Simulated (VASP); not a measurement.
# Sr2H3I (P1) in VASP: a series of runs

Runs on Sr2H3I. Level: PBEsol. Tasks: single point.

All numbers are computed with VASP 6.6.1; they aren't measurements. Logs are shortened: lines on timing, memory, paths and dates and some standing lists are left out, and cuts for length are marked.

## 1. The cell of the first run

The typed cell holds 18 atoms: a = 7.536 Å, b = 7.536 Å, c = 7.879 Å, α = 90.00°, β = 90.00°, γ = 120.00°.

## 2. Single point, PBEsol

Contents of INCAR:

```
SYSTEM = Sr2H3I
ALGO = Normal ; EDIFF = 1E-6
ENCUT = 400 ; GGA = PS
GGA_COMPAT = .False. ; ISIF = 2
ISMEAR = -1 ; ISYM = -1
LASPH = .True. ; LCHARG = .False.
LREAL = Auto ; LWAVE = .False.
NBANDS = 60 ; NELM = 120
PREC = Accurate ; SIGMA = 0.2241
```

Contents of KPOINTS:

```
explicit points
4
Reciprocal
  0.25000000   0.25000000   0.25000000 2
  0.25000000   0.25000000   0.75000000 2
  0.25000000   0.75000000   0.25000000 2
  0.25000000   0.75000000   0.75000000 2
```

Contents of POSCAR:

```
Sr2H3I
1.0
    6.5263520000     -3.7679910000      0.0000000000
    0.0000000000      7.5359820000      0.0000000000
    0.0000000000      0.0000000000      7.8786260000
Sr H I
6 9 3
Direct
    0.3433686997      0.3245306544      0.6727524571
    0.0033700297      0.6806192267      0.6996772026
    0.6524504041      1.0010119784      0.6538775924
    0.0118514907      0.3368814191      0.3259588664
    0.6606565199      0.6705512063      0.3311441614
    0.3410807446      1.0050596161      0.3248443320
    0.0984545424      0.1408182543      0.4570725911
    0.7449973584      0.3630516025      0.5796956221
    0.3571483732      0.6095477479      0.5476558984
    0.3756928833      0.3999118367      0.3094363154
    0.0087050162      0.6668307359      0.3217382066
    0.7016926148      0.9907871937      0.3549422196
    0.0007117299      0.3636125713      0.7330219762
    0.7588001689      0.7768975838      0.6091211843
    0.3221542448      0.9560288619      0.6358433564
    0.0013684521      0.0008520874      0.0073305929
    0.6689775544      0.3308089648      0.0163888983
    0.3294235432      0.6645098072     -0.0136652000
```

Potentials or basis: VASP PAW PBE potentials, release 64 (Sr_sv, H, I).

On the command line:

```sh
$ cat potpaw_PBE.64/Sr_sv/POTCAR potpaw_PBE.64/H/POTCAR potpaw_PBE.64/I/POTCAR > POTCAR
$ mpirun -np 1 vasp_std > vasp.out
```

OUTCAR:

```text
SYSTEM = Sr2H3I
   EDIFF = 1E-6
   ENCUT = 400
   GGA = PS
   ISIF = 2
   ISMEAR = -1
   ISYM = -1
   LASPH = .True.
   LREAL = Auto
   NELM = 120
   PREC = Accurate

 ion  position               nearest neighbor table
   1  0.343  0.325  0.673-   9 2.32   7 2.38  15 2.72  13 2.78  10 2.90   8 2.98  18 3.60  17 3.64
                            16 3.64   6 3.64   5 3.68   4 3.73   3 4.13   2 4.21   2 4.32   3 4.42
   2  0.003  0.681  0.700-  15 2.31  13 2.39   8 2.40  14 2.40  11 2.98  18 3.38  16 3.43  17 3.59
                             5 3.86   6 3.87   4 3.94   1 4.21   3 4.25   1 4.32   3 4.40   3 4.45
   3  0.652  0.001  0.654-  14 2.23  15 2.34  12 2.39   8 2.52  13 2.75   9 2.79   6 3.51   5 3.58
                            18 3.61   4 3.68  17 3.75  16 3.83   1 4.13   2 4.25   2 4.40   1 4.42
   4  0.012  0.337  0.326-   7 2.15  12 2.49  11 2.50  10 2.54   8 2.91   9 2.95  17 3.54  16 3.54
                            18 3.62   3 3.68   1 3.73   2 3.94   5 4.24   6 4.31   5 4.35   6 4.36
   5  0.661  0.671  0.331-  10 2.10  12 2.28  14 2.32  11 2.64   9 2.70   3 3.58  17 3.59  16 3.59
                            18 3.67   1 3.68   2 3.86   4 4.24   6 4.27   6 4.34   4 4.35   6 4.44
   6  0.341  0.005  0.325-  15 2.47  11 2.53   7 2.71  12 2.78  10 2.86  17 3.46   3 3.51  16 3.57
                             1 3.64  18 3.67   2 3.87   5 4.27   4 4.31   5 4.34   4 4.36   4 4.38
   7  0.098  0.141  0.457-   4 2.15   1 2.38   6 2.71
   8  0.745  0.363  0.580-   2 2.40   3 2.52   4 2.91   1 2.98
   9  0.357  0.610  0.548-   1 2.32   5 2.70   3 2.79   4 2.95
  10  0.376  0.400  0.309-   5 2.10   4 2.54   6 2.86   1 2.90
  11  0.009  0.667  0.322-   4 2.50   6 2.53   5 2.64   2 2.98
  12  0.702  0.991  0.355-   5 2.28   3 2.39   4 2.49   6 2.78
  13  0.001  0.364  0.733-   2 2.39   3 2.75   1 2.78
  14  0.759  0.777  0.609-   3 2.23   5 2.32   2 2.40
  15  0.322  0.956  0.636-   2 2.31   3 2.34   6 2.47   1 2.72
  16  0.001  0.001  0.007-   2 3.43   4 3.54   6 3.57   5 3.59   1 3.64   3 3.83
  17  0.669  0.331  0.016-   6 3.46   4 3.54   5 3.59   2 3.59   1 3.64   3 3.75
  18  0.329  0.665  0.986-   2 3.38   1 3.60   3 3.61   4 3.62   6 3.67   5 3.67

IMPORTANT INFORMATION: All symmetrisations will be switched off!
NOSYMM: (Re-)initialisation of all symmetry stuff for point group C_1.

----------------------------------------------------------------------------------------

                                     Primitive cell

  volume of cell :     387.4903

  direct lattice vectors                    reciprocal lattice vectors
     6.526352000 -3.767991000  0.000000000     0.153224956  0.000000000  0.000000000
     0.000000000  7.535982000  0.000000000     0.076612478  0.132696708  0.000000000
     0.000000000  0.000000000  7.878626000     0.000000000  0.000000000  0.126925685

  length of vectors
     7.535982126  7.535982000  7.878626000     0.153224956  0.153224959  0.126925685

  position of ions in fractional coordinates (direct lattice)
     0.343368700  0.324530654  0.672752457
     0.003370030  0.680619227  0.699677203
     0.652450404  0.001011978  0.653877592
     0.011851491  0.336881419  0.325958866
     0.660656520  0.670551206  0.331144161
     0.341080745  0.005059616  0.324844332
[... 10 lines left out ...]
     0.668977554  0.330808965  0.016388898
     0.329423543  0.664509807  0.986334800

  ion indices of the primitive-cell ions
   primitive index   ion index
                 1           1
                 2           2
                 3           3
                 4           4
                 5           5
                 6           6
[... 10 lines left out ...]
                17          17
                18          18

----------------------------------------------------------------------------------------

 KPOINTS: explicit points

Read explicit list of k-points.

 Found      4 k-points:

 Following reciprocal coordinates:
            Coordinates               Weight
  0.250000  0.250000  0.250000      0.250000
  0.250000  0.250000  0.750000      0.250000
  0.250000  0.750000  0.250000      0.250000
  0.250000  0.750000  0.750000      0.250000
   k-points           NKPTS =      4   k-points in BZ     NKDIM =      4   number of bands    NBANDS=     60
   number of dos      NEDOS =    301   number of ions     NIONS =     18
   total plane-waves  NPLWV = 135000
   dimension x,y,z NGX =    50 NGY =   50 NGZ =   54
   dimension x,y,z NGXF=   100 NGYF=  100 NGZF=  108
   ions per type =               6   9   3
   NGX,Y,Z   is equivalent  to a cutoff of  11.03, 11.03, 11.39 a.u.
   NGXF,Y,Z  is equivalent  to a cutoff of  22.06, 22.06, 22.79 a.u.
 SYSTEM =  Sr2H3I
   PREC   = accura    normal or accurate (medium, high low for compatibility)
   ISTART =      0    job   : 0-new  1-cont  2-samecut
   ICHARG =      2    charge: 1-file 2-atom 10-const
   ISPIN  =      1    spin polarized calculation?
   LNONCOLLINEAR =      F non collinear calculations
   LSORBIT =      F    spin-orbit coupling
   LASPH  =      T    aspherical Exc in radial PAW
   ENCUT  =  400.0 eV  29.40 Ry    5.42 a.u.  12.29 12.29 12.85*2*pi/ulx,y,z
   NELM   =    120;   NELMIN=  2; NELMDL= -5     # of ELM steps
   EDIFF  = 0.1E-05   stopping-criterion for ELM
   LREAL  =      T    real-space projection
   EDIFFG = 0.1E-04   stopping-criterion for IOM
   NSW    =      0    number of steps for IOM
   IBRION =     -1    ionic relax: 0-MD 1-quasi-New 2-CG
   NFREE  =      0    steps in history (QN), initial steepest desc. (CG)
   ISIF   =      2    stress and relaxation
   ISYM   =     -1    0-nonsym 1-usesym 2-fastsym
   POTIM  = 0.5000    time-step for ionic-motion
   TEBEG  =    0.0;   TEEND  =   0.0 temperature during run
   PSTRESS=    0.0 pullay stress
   NELECT =      90.0000    total number of electrons
   NUPDOWN=      -1.0000    fix difference up-down
   EMIN   =  10.00;   EMAX   =-10.00  energy-range for DOS
   EFERMI =   0.00;   METHOD = LEGACY
   ISMEAR =    -1;   SIGMA  =   0.22  broadening in eV -4-tet -1-fermi 0-gaus
   EFERMI_NEDOS =   21; number of points for ismear=-14 and -15
   IALGO  =     38    algorithm
   IMIX   =      4    mixing-type and parameters
     AMIX     =   0.40;   BMIX     =  1.00
     AMIX_MAG =   1.60;   BMIX_MAG =  1.00
  volume/ion in A,a.u.               =      21.53       145.27
  Fermi-wavevector in a.u.,A,eV,Ry     =   1.006318  1.901666 13.778302  1.012677
  Thomas-Fermi vector in A             =   2.139053
   LORBIT       =      0    0 simple, 1 ext, 2 COOP (PROOUT), +10 PAW based schemes
   GGA     = PS    functional components
   LHFCALC =     F    Hartree Fock is set to
   AEXX    =    0.0000 exact exchange contribution
   IVDW    =     0    specifies the selected vdW correction
   LEPSILON=     F    determine dielectric tensor
   LRPA    =     F    only Hartree local field effects (RPA)
 non-spin polarized calculation
  energy-cutoff  :      400.00
  volume of cell :      387.49
 maximum number of plane-waves:      7036
 NGX is ok and might be reduce to    50
   NGX = 25   NGY = 25   NGZ = 25

 number of electron      89.9999997 magnetization

 Free energy of the ion-electron system (eV)
  ---------------------------------------------------
  ext. energy  EPLUGINS =         0.00000000
  ---------------------------------------------------
  free energy    TOTEN  =       -58.99181376 eV

  energy without entropy =      -58.96978449  energy(sigma->0) =      -58.98079913

 E-fermi :   2.9092     XC(G=0):  -8.5648

 val. band max:        1.7599137531   @ k =   0.2500   0.7500   0.7500
 cond. band min:       4.2514669447   @ k =   0.2500   0.7500   0.7500
 fundamental gap:      2.4915531916
 Fermi energy:         2.9091856858

 k-point     1 :       0.2500    0.2500    0.2500
  band No.  band energies     occupation
      1     -33.3474      2.00000
      2     -32.9800      2.00000
      3     -32.6363      2.00000
      4     -32.6049      2.00000
      5     -32.5533      2.00000
      6     -32.3667      2.00000
[... 49 lines left out ...]
     56       6.0876      0.00000
     57       6.1636      0.00000

 k-point     2 :       0.2500    0.2500    0.7500
  band No.  band energies     occupation
      1     -33.3474      2.00000
      2     -32.9800      2.00000
      3     -32.6363      2.00000
      4     -32.6049      2.00000
      5     -32.5533      2.00000
      6     -32.3667      2.00000
[... 49 lines left out ...]
     56       5.7960      0.00001
     57       5.9782      0.00000

 k-point     3 :       0.2500    0.7500    0.2500
  band No.  band energies     occupation
      1     -33.3475      2.00000
      2     -32.9800      2.00000
      3     -32.6364      2.00000
      4     -32.6048      2.00000
      5     -32.5532      2.00000
      6     -32.3667      2.00000
[... 49 lines left out ...]
     56       5.8398      0.00000
     57       6.0902      0.00000

 k-point     4 :       0.2500    0.7500    0.7500
  band No.  band energies     occupation
      1     -33.3475      2.00000
      2     -32.9800      2.00000
      3     -32.6364      2.00000
      4     -32.6048      2.00000
      5     -32.5532      2.00000
      6     -32.3667      2.00000
[... 49 lines left out ...]
     56       5.9337      0.00000
     57       6.0654      0.00000
 [bands above 57 left out]

------------------------ aborting loop because EDIFF is reached ----------------------------------------

  FORCE on cell =-STRESS in cart. coord.  units (eV):
  Direction    XX          YY          ZZ          XY          YZ          ZX
  --------------------------------------------------------------------------------------
  -------------------------------------------------------------------------------------
  Total       -3.9677319     -3.7691758     -4.8454604      1.4791905     -1.3033842      0.5239478
  in kB      -16.4055980    -15.5846173    -20.0347904      6.1160900     -5.3891742      2.1663958
  external PRESSURE =     -17.3416686 kB  Pullay stress =       0.0000000 kB

 VOLUME and BASIS-vectors are now :
 -----------------------------------------------------------------------------
  energy-cutoff  :      400.00
  volume of cell :      387.49
      direct lattice vectors                 reciprocal lattice vectors
     6.526352000 -3.767991000  0.000000000     0.153224956  0.000000000  0.000000000
     0.000000000  7.535982000  0.000000000     0.076612478  0.132696708  0.000000000
     0.000000000  0.000000000  7.878626000     0.000000000  0.000000000  0.126925685

 POSITION                                       TOTAL-FORCE (eV/Angst)
 -----------------------------------------------------------------------------------
      2.24095      1.15185      5.30037        -0.326981      0.370124      0.725200
      0.02199      5.11644      5.51250        -0.117550     -0.634794      0.366560
      4.25812     -2.45080      5.15166         0.649438      0.171902      1.587843
      0.07735      2.49408      2.56811         0.289894      0.630447     -0.632241
      4.31168      2.56391      2.60896         1.029184     -0.107573     -0.884298
      2.22601     -1.24706      2.55933        -0.463192      0.380357     -1.041874
[... 10 lines left out ...]
      4.36598     -0.02773      0.12912        -0.080106     -0.007725     -0.032482
      2.14993      3.76647      7.77096         0.270023      0.082938      0.297136
 -----------------------------------------------------------------------------------
    total drift:                               -0.000568     -0.000812     -0.002588

  FREE ENERGIE OF THE ION-ELECTRON SYSTEM (eV)
  ---------------------------------------------------
  free  energy   TOTEN  =       -58.9918137607 eV

  energy  without entropy=      -58.9697844903  energy(sigma->0) =      -58.98079913
```

It took 2.3 min on 1 thread of AMD EPYC 7R13 (Zen 3), shared host; peak memory 0.32 GiB.

Results:

```
Free energy            : -58.9918 eV
Pressure               : -1.7 GPa
Largest force          : 1.724 eV/Å
Band gap on the k mesh : 2.49 eV
```

Forces in eV/Å, atoms in the order of the input:
```
Sr  -0.327  0.370  0.725
Sr  -0.118 -0.635  0.367
Sr   0.649  0.172  1.588
Sr   0.290  0.630 -0.632
Sr   1.029 -0.108 -0.884
Sr  -0.463  0.380 -1.042
H    0.068 -1.063  0.573
H   -0.788  0.110 -0.672
H    0.149  0.602 -0.440
H   -0.761 -0.909  0.340
H    0.144  0.202  0.637
H   -0.412  0.729  0.131
H    0.090 -0.503 -0.662
H   -0.039 -0.646  0.122
H    0.204  0.587 -0.404
I    0.095  0.005 -0.011
I   -0.080 -0.008 -0.032
I    0.270  0.083  0.297
```

Caveat: the atoms stand as in a frame of molecular dynamics; the PAW data sets were made with another functional, which shifts forces and pressure a little; spin-orbit coupling is left out, which moves the levels of the heavy elements; a shifted mesh leaves out Γ, where band edges can lie. A k mesh can miss the band edges.

(Part 1 of 2 ends here.)
